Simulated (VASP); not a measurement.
LiCd3: single point with PBE

The system is LiCd3.

```xyz
8
Lattice="0.1434 -3.3608 -3.2437 -0.0273 3.6867 -3.5696 6.8169 -0.1707 -0.1161" Properties=species:S:1:pos:R:3 pbc="T T T"
Li    3.4621    0.0352   -3.4651
Li    6.8056   -0.1585   -0.1408
Cd    5.2243   -1.6434   -5.0940
Cd    1.7876   -1.6988   -1.6599
Cd    1.6872    1.7956   -1.8243
Cd    5.1467    1.8687   -5.2513
Cd    0.0809    0.1596   -3.4076
Cd    3.5648   -3.4240   -3.3050
```

The cell comes from a database or a generator and needn't be the stable form of this composition.

The cell isn't the ideal one: all atoms moved at random, sigma 0.02 Å a component, cell strained at random, sigma 0.06.

| Quantity | Value |
| --- | --- |
| Program | VASP 6.6.1 |
| Task | single point |
| Functional | PBE |
| Potentials or basis | VASP PAW PBE potentials, release 64 (Li_sv, Cd) |
| Cutoff | 520 eV |
| k mesh | 6 × 5 × 4 |
| Occupations | fermi-dirac, width 0.05 eV |
| Spin | no spin polarisation |

* Largest force: 0.245 eV/Å
* Band gap on the k mesh: none (metal or under the smearing width)

Forces in eV/Å, atoms in the order of the input:
```
Li   0.016  0.068  0.030
Li   0.024  0.013  0.053
Cd  -0.058 -0.103 -0.207
Cd  -0.159 -0.170 -0.074
Cd   0.159  0.156  0.095
Cd   0.185  0.111  0.115
Cd  -0.105 -0.010 -0.031
Cd  -0.062 -0.065  0.018
```

Levels at points of the mesh, in eV from the Fermi level:
| k point | band 35 | band 36 | band 37 | band 38 | band 39 | band 40 | band 41 | band 42 | band 43 | band 44 |
| --- | --- | --- | --- | --- | --- | --- | --- | --- | --- | --- |
| (0.00, 0.00, 0.00) | -4.27 | -2.06 | -1.20 | -1.08 | 1.34 | 1.84 | 1.96 | 2.05 | 2.64 | 2.66 |
| (0.50, 0.00, 0.00) | -2.85 | -2.83 | -2.12 | -2.10 | 0.19 | 0.23 | 0.82 | 0.85 | 3.06 | 3.12 |
| (0.00, 0.00, 0.50) | -0.88 | -0.87 | -0.76 | -0.76 | -0.15 | -0.13 | 0.21 | 0.21 | 2.57 | 2.59 |
| (0.50, 0.00, 0.50) | -5.01 | -4.85 | 0.56 | 0.63 | 0.94 | 0.97 | 1.03 | 1.25 | 1.68 | 1.83 |

Run time: 6.5 min on 1 thread of Intel(R) Xeon(R) Platinum 8488C (Sapphire Rapids) (shared host), peak memory 0.48 GiB.
